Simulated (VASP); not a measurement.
# TeRh (P6_3/mmc) in VASP: further runs

Runs on TeRh. Level: PBE+D2. Tasks: band structure, elastic constants.

Program: VASP 6.6.1. These are calculated values, not measurements. Logs are shortened: lines on timing, memory, paths and dates and some standing lists are left out, and cuts for length are marked.

## (1) The crystal as given

The structure is hexagonal, space group P6_3/mmc (No. 194). The conventional cell has a = 3.990 Å, b = 3.990 Å, c = 5.660 Å, α = 90.00°, β = 90.00°, γ = 120.00°. Te (site symmetry -6m2) has 6 Rh at 2.70 Å as nearest neighbours. Around Rh (site symmetry -3m) lie 6 Te at 2.70 Å and 2 Rh at 2.83 Å.

## (2) Band structure, PBE+D2, spin-orbit coupling, no magnetisation (cell strained at random at fixed volume)

POSCAR

```
TeRh
1.0
    4.0383760000      0.0517240000      0.0147950000
   -1.9743940000      3.4384300000      0.0059070000
    0.0209880000      0.0217920000      5.5789930000
Te Rh
2 2
Direct
    0.6666666667      0.3333333333      0.7500000000
    0.3333333333      0.6666666667      0.2500000000
    0.0000000000      0.0000000000      0.5000000000
    0.0000000000      0.0000000000      0.0000000000
```

INCAR.step1

```
SYSTEM = TeRh
PREC = Accurate
ENCUT = 520
EDIFF = 1E-6
ISMEAR = 0
SIGMA = 0.01
LREAL = .FALSE.
LASPH = .TRUE.
NELM = 100
ALGO = Normal
ISIF = 2
LWAVE = .FALSE.
LCHARG = .TRUE.
MAGMOM = 0 0 0 0 0 0 0 0 0 0 0 0
LORBIT = 11
LSORBIT = .TRUE.
GGA_COMPAT = .FALSE.
LMAXMIX = 4
GGA = PE
IVDW = 1
NBANDS = 56
```

KPOINTS.step1

```
Automatic mesh
0
G
  6 6 4
  0 0 0
```

INCAR.step2

```
SYSTEM = TeRh
PREC = Accurate
ENCUT = 520
EDIFF = 1E-6
ISMEAR = 0
SIGMA = 0.05
LREAL = .FALSE.
LASPH = .TRUE.
NELM = 100
ALGO = Normal
ISIF = 2
LWAVE = .FALSE.
LCHARG = .FALSE.
MAGMOM = 0 0 0 0 0 0 0 0 0 0 0 0
LORBIT = 11
LSORBIT = .TRUE.
GGA_COMPAT = .FALSE.
LMAXMIX = 4
GGA = PE
IVDW = 1
NBANDS = 56
ICHARG = 11
```

KPOINTS.step2

```
path XGY,LGZ,NGM,RG
10
line-mode
reciprocal
 0.0000000000 -0.5000000000  0.0000000000  X
 0.0000000000  0.0000000000  0.0000000000  G

 0.0000000000  0.0000000000  0.0000000000  G
 0.0000000000  0.0000000000 -0.5000000000  Y

 0.0000000000 -0.5000000000 -0.5000000000  L
 0.0000000000  0.0000000000  0.0000000000  G

 0.0000000000  0.0000000000  0.0000000000  G
 0.5000000000  0.0000000000  0.5000000000  Z

 0.5000000000 -0.5000000000  0.5000000000  N
 0.0000000000  0.0000000000  0.0000000000  G

 0.0000000000  0.0000000000  0.0000000000  G
 0.5000000000  0.0000000000  0.0000000000  M

 0.5000000000 -0.5000000000  0.0000000000  R
 0.0000000000  0.0000000000  0.0000000000  G
```

Potentials or basis: VASP PAW PBE potentials, release 64 (Te, Rh_pv).

Command:

```sh
$ cat potpaw_PBE.64/Te/POTCAR potpaw_PBE.64/Rh_pv/POTCAR > POTCAR
$ cp INCAR.step1 INCAR
$ cp KPOINTS.step1 KPOINTS
$ mpirun -np 1 vasp_ncl > vasp.out
$ cp INCAR.step2 INCAR
$ cp KPOINTS.step2 KPOINTS
$ mpirun -np 1 vasp_ncl > vasp.out
```

OUTCAR:

```text
SYSTEM = TeRh
   PREC = Accurate
   ENCUT = 520
   EDIFF = 1E-6
   ISMEAR = 0
   LREAL = .FALSE.
   LASPH = .TRUE.
   NELM = 100
   ISIF = 2
   LORBIT = 11
   LSORBIT = .TRUE.
   GGA = PE
   IVDW = 1
   ICHARG = 11
  IVDW =   1

 ion  position               nearest neighbor table
   1  0.667  0.333  0.750-   3 2.69   3 2.69   4 2.69   4 2.71   4 2.72   3 2.75   2 3.61   2 3.61
                             2 3.62   2 3.63   2 3.64   2 3.67
   2  0.333  0.667  0.250-   3 2.69   3 2.69   4 2.69   4 2.71   4 2.72   3 2.75   1 3.61   1 3.61
                             1 3.62   1 3.63   1 3.64   1 3.67
   3  0.000  0.000  0.500-   1 2.69   2 2.69   2 2.69   1 2.69   1 2.75   2 2.75   4 2.79   4 2.79

   4  0.000  0.000  0.000-   1 2.69   2 2.69   2 2.71   1 2.71   1 2.72   2 2.72   3 2.79   3 2.79

  LATTYP: Found a triclinic cell.
 ALAT       =     4.0548273962
 B/A-ratio  =     0.9778419010
 C/A-ratio  =     1.3759093774
 COS(alpha) =     0.0030037988
 COS(beta)  =     0.0103824007
 COS(gamma) =     0.4929716975

  Lattice vectors:

 A1 = (   2.0639820000,   3.4901540000,   0.0207020000)
 A2 = (  -1.9743940000,   3.4384300000,   0.0059070000)
 A3 = (   0.0209880000,   0.0217920000,   5.5789930000)

Analysis of symmetry for initial positions (statically):
=====================================================================
 Subroutine PRICEL returns:
 Original cell was already a primitive cell.

 Routine SETGRP: Setting up the symmetry group for a
 triclinic supercell.

 Subroutine GETGRP returns: Found  2 space group operations
 (whereof  2 operations were pure point group operations)
 out of a pool of  2 trial point group operations.

The static configuration has the point symmetry S_2 .

Analysis of symmetry for dynamics (positions and initial velocities):
=====================================================================
 Subroutine PRICEL returns:
 Original cell was already a primitive cell.

 Routine SETGRP: Setting up the symmetry group for a
 triclinic supercell.
[... 1550 lines left out ...]
  --------------------------------------------------------------------------------------
  -------------------------------------------------------------------------------------
  Total       5.37818     5.64451     0.59623    -0.37798    -0.23263    -0.25859
  in kB     110.42140   115.88957    12.24137    -7.76042    -4.77619    -5.30918
  external pressure =       79.52 kB  Pullay stress =        0.00 kB

 VOLUME and BASIS-vectors are now :
 -----------------------------------------------------------------------------
  energy-cutoff  :      520.00
  volume of cell :       78.04
      direct lattice vectors                 reciprocal lattice vectors
     4.038376000  0.051724000  0.014795000     0.245821748  0.141156779 -0.001476144
    -1.974394000  3.438430000  0.005907000    -0.003693768  0.288711309 -0.001113834
     0.020988000  0.021792000  5.578993000    -0.000647987 -0.000680021  0.179248911

 POSITION                                       TOTAL-FORCE (eV/Angst)
 -----------------------------------------------------------------------------------
      2.04986      1.19697      4.19608        -0.169294     -0.057989      0.071459
      0.03511      2.31498      1.40362         0.169294      0.057989     -0.071459
      0.01049      0.01090      2.78950         0.000000      0.000000      0.000000
      0.00000      0.00000      0.00000         0.000000      0.000000     -0.000000
 -----------------------------------------------------------------------------------
    total drift:                                0.000000      0.000000      0.000000

  FREE ENERGIE OF THE ION-ELECTRON SYSTEM (eV)
  ---------------------------------------------------
  free  energy   TOTEN  =       -21.9024820528 eV

  energy  without entropy=      -21.9006318820  energy(sigma->0) =      -21.90155697

 Spin-Orbit-Coupling matrix elements

 Ion:    1  E_soc:     -0.2434373
 l=   1
     0.0000000    -0.0449303    -0.0312791
    -0.0449303     0.0000000    -0.0441056
    -0.0312791    -0.0441056     0.0000000
 l=   2
     0.0000000    -0.0001033     0.0000000    -0.0001031    -0.0004065
    -0.0001033     0.0000000    -0.0002281    -0.0001306    -0.0001027
     0.0000000    -0.0002281     0.0000000    -0.0002263     0.0000000
    -0.0001031    -0.0001306    -0.0002263     0.0000000    -0.0001030
    -0.0004065    -0.0001027     0.0000000    -0.0001030     0.0000000
 l=   3
     0.0000000     0.0000000     0.0000000     0.0000000     0.0000000     0.0000000     0.0000000
     0.0000000     0.0000000     0.0000000     0.0000000     0.0000000     0.0000000     0.0000000
     0.0000000     0.0000000     0.0000000     0.0000000     0.0000000     0.0000000     0.0000000
     0.0000000     0.0000000     0.0000000     0.0000000     0.0000000     0.0000000     0.0000000
[... 49 lines left out ...]
 l=   2
     0.0000000    -0.0014711     0.0000000    -0.0014032    -0.0064423
    -0.0014711     0.0000000    -0.0045820    -0.0007949    -0.0014277
     0.0000000    -0.0045820     0.0000000    -0.0045952     0.0000000
    -0.0014032    -0.0007949    -0.0045952     0.0000000    -0.0014724
    -0.0064423    -0.0014277     0.0000000    -0.0014724     0.0000000
 l=   3
     0.0000000     0.0000000     0.0000000     0.0000000     0.0000000     0.0000000     0.0000000
     0.0000000     0.0000000     0.0000000     0.0000000     0.0000000     0.0000000     0.0000000
     0.0000000     0.0000000     0.0000000     0.0000000     0.0000000     0.0000000     0.0000000
     0.0000000     0.0000000     0.0000000     0.0000000     0.0000000     0.0000000     0.0000000
     0.0000000     0.0000000     0.0000000     0.0000000     0.0000000     0.0000000     0.0000000
     0.0000000     0.0000000     0.0000000     0.0000000     0.0000000     0.0000000     0.0000000
     0.0000000     0.0000000     0.0000000     0.0000000     0.0000000     0.0000000     0.0000000

 total charge

# of ion       s       p       d       tot
------------------------------------------
    1        1.348   1.973   0.129   3.450
    2        1.348   1.973   0.129   3.450
    3        0.307   6.205   7.380  13.891
    4        0.304   6.207   7.416  13.927
--------------------------------------------------
tot          3.307  16.357  15.054  34.718

 magnetization (x)

# of ion       s       p       d       tot
------------------------------------------
    1       -0.000   0.000  -0.000  -0.000
    2       -0.000   0.000  -0.000  -0.000
    3        0.000  -0.000   0.000   0.000
    4       -0.000   0.000   0.000  -0.000
--------------------------------------------------
tot         -0.000   0.000   0.000  -0.000

 magnetization (y)

# of ion       s       p       d       tot
------------------------------------------
    1       -0.000  -0.000   0.000  -0.000
    2       -0.000  -0.000   0.000  -0.000
    3       -0.000  -0.000  -0.000  -0.000
    4       -0.000   0.000  -0.000  -0.000
--------------------------------------------------
tot         -0.000  -0.000  -0.000  -0.000

 magnetization (z)

# of ion       s       p       d       tot
------------------------------------------
    1        0.000  -0.000   0.000   0.000
    2        0.000  -0.000   0.000   0.000
    3       -0.000   0.000  -0.000  -0.000
    4        0.000  -0.000  -0.000   0.000
--------------------------------------------------
tot          0.000   0.000  -0.000   0.000
```

Wall time 13 min (1 thread of Intel Xeon Platinum 8488C (Sapphire Rapids), shared host); peak memory 0.63 GiB.

What came out:

* Dispersion energy per atom: -0.499 eV

Caveat: the log is that of the step along the path at fixed density, whose energy, stress, charges and moments have no meaning.

## (3) Elastic constants, PBE+D2

POSCAR

```
TeRh
1.0
    3.9900000000      0.0000000000      0.0000000000
   -1.9950000000      3.4554413611      0.0000000000
    0.0000000000      0.0000000000      5.6600000000
Te Rh
2 2
Cartesian
    1.9950000002      1.1518137869      4.2450000000
   -0.0000000002      2.3036275742      1.4150000000
    0.0000000000      0.0000000000      2.8300000000
    0.0000000000      0.0000000000      0.0000000000
```

INCAR.step1

```
SYSTEM = TeRh
ALGO     = Normal         ! electronic algorithm
EDIFF    = 1E-8           ! SCF threshold, eV
EDIFFG   = -0.002         ! ionic threshold
ENCUT    = 600            ! plane-wave cutoff, eV
GGA      = PE             ! functional
IBRION   = 2              ! ionic algorithm
ISIF     = 3              ! what is computed and relaxed
ISMEAR   = -1             ! smearing method
IVDW     = 1              ! dispersion correction
LASPH    = .True.         ! aspherical terms in the spheres
LCHARG   = .False.        ! write CHGCAR
LREAL    = .False.        ! projectors in reciprocal space
LWAVE    = .False.        ! write WAVECAR
NELM     = 80             ! most SCF steps
NSW      = 40             ! ionic steps
PREC     = Accurate       ! precision mode
SIGMA    = 0.05           ! smearing width, eV
```

INCAR.step2

```
SYSTEM = TeRh
ALGO     = Normal         ! electronic algorithm
EDIFF    = 1E-8           ! SCF threshold, eV
ENCUT    = 600            ! plane-wave cutoff, eV
GGA      = PE             ! functional
IBRION   = 6              ! ionic algorithm
ISIF     = 3              ! what is computed and relaxed
ISMEAR   = -1             ! smearing method
IVDW     = 1              ! dispersion correction
LASPH    = .True.         ! aspherical terms in the spheres
LCHARG   = .False.        ! write CHGCAR
LREAL    = .False.        ! projectors in reciprocal space
LWAVE    = .False.        ! write WAVECAR
NELM     = 80             ! most SCF steps
NFREE    = 2            
NSW      = 1              ! ionic steps
POTIM    = 0.015          ! step
PREC     = Accurate       ! precision mode
SIGMA    = 0.05           ! smearing width, eV
```

KPOINTS

```
k-points
0
Gamma
  6 6 4
  0 0 0
```

Potentials or basis: VASP PAW PBE potentials, release 64 (Te, Rh_pv).

Command:

```sh
$ cat potpaw_PBE.64/Te/POTCAR potpaw_PBE.64/Rh_pv/POTCAR > POTCAR
$ cp INCAR.step1 INCAR
$ mpirun -np 1 vasp_std > vasp.out
$ cp CONTCAR POSCAR
$ cp INCAR.step2 INCAR
$ mpirun -np 1 vasp_std > vasp.out
```

Wall time 16 min (1 thread of Intel Xeon Platinum 8488C (Sapphire Rapids), shared host); peak memory 0.39 GiB.

The run converged. Its results:

```
Relaxed volume                                          : 19.70 Å³/atom
Relaxed cell                                            : a = 3.955 Å, b = 3.955 Å, c = 5.819 Å, α = 90.00°, β = 90.00°, γ = 120.00°
Space group after relaxing (to 0.05 Å)                  : P6_3/mmc (No. 194)
Voigt bulk modulus                                      : 136 GPa
Highest phonon frequency at Γ, LO-TO splitting left out : 161 cm⁻¹
Dispersion energy per atom                              : -0.509 eV
```

Step by step:
```
step  energy change (eV)  largest force (eV/Å)  pressure (GPa)  volume (Å³)
   1              0.0000                0.0000            1.23        78.04
   2             -0.0136                0.0000           -1.59        79.73
   3             -0.0142                0.0000           -1.11        79.42
   4             -0.0222                0.0000            0.21        78.69
   5             -0.0222                0.0000            0.15        78.72
   6             -0.0222                0.0000           -0.09        78.87
   7             -0.0222                0.0000            0.00        78.81
```

Final structure:
```
Te Rh
1.0
     3.95455    0.00000    0.00000
    -1.97728    3.42474    0.00000
     0.00000    0.00000    5.81880
Te Rh
2 2
Cartesian
  1.9773 1.1416 4.3641
  0.0000 2.2832 1.4547
  0.0000 0.0000 2.9094
  0.0000 0.0000 0.0000
```

Phonon frequencies in cm⁻¹ (negative: imaginary):
```
              q point                              frequencies
(0.000, 0.000, 0.000)  0 0 0 84 84 124 138 138 140 148 148 161
```

Elastic tensor in Voigt notation (GPa, in the Cartesian axes of the cell as first typed):
```
184 123 107   0   0   0
123 184 107   0   0   0
107 107 179   0   0   0
  0   0   0  39   0   0
  0   0   0   0  39   0
  0   0   0   0   0  31
```

Clamped-ion elastic tensor (GPa):
```
205 102 107   0   0   0
102 205 107   0   0   0
107 107 179   0   0   0
  0   0   0  39   0   0
  0   0   0   0  39   0
  0   0   0   0   0  52
```

## (4) The reference run

An earlier run on the cell as given: functional PBE; potentials or basis VASP PAW PBE potentials, release 64 (Te, Rh_pv); cutoff 520 eV; k mesh 8 × 8 × 5; occupations fermi-dirac, width 0.05 eV; no spin polarisation.

* Pressure: 5.7 GPa
* Band gap on the k mesh: none (metal or under the smearing width)
